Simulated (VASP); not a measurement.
**ScPd: single point with PBEsol**

The system is ScPd.

```
Sc Pd
1.0
     3.28300    0.00000    0.00000
     0.00000    3.28300    0.00000
     0.00000    0.00000    3.28300
Sc Pd
1 1
Direct
  0.50000 0.50000 0.50000
  0.00000 0.00000 0.00000
```

```
Program                : VASP 6.6.1
Task                   : single point
Functional             : PBEsol
Potentials or basis    : VASP PAW PBE potentials, release 64 (Sc_sv, Pd)
Cutoff                 : 500 eV
k mesh                 : 5 × 5 × 5
Occupations            : fermi-dirac, width 0.15 eV
Spin                   : no spin polarisation
Dipole correction      : no
Further INCAR settings : ALGO = Normal; EDIFF = 1e-06; NBANDS = 18
```

```
Pressure : -1.0 GPa
```

Levels at points of the mesh, in eV from the Fermi level:
```tsv
k point	band 6	band 7	band 8	band 9	band 10	band 11	band 12	band 13	band 14	band 15
(0.00, 0.00, 0.00)	-4.77	-4.77	-2.93	-2.93	-2.93	1.15	1.15	3.29	3.29	3.29
```

Run time: 9.9 s on 1 thread of Intel(R) Xeon(R) Platinum 8375C CPU @ 2.90GHz (Ice Lake) (shared host), peak memory 0.14 GiB.

Caveat: the k points lie up to 0.38 Å⁻¹ apart; the PAW data sets were made with another functional, which shifts forces and pressure a little.
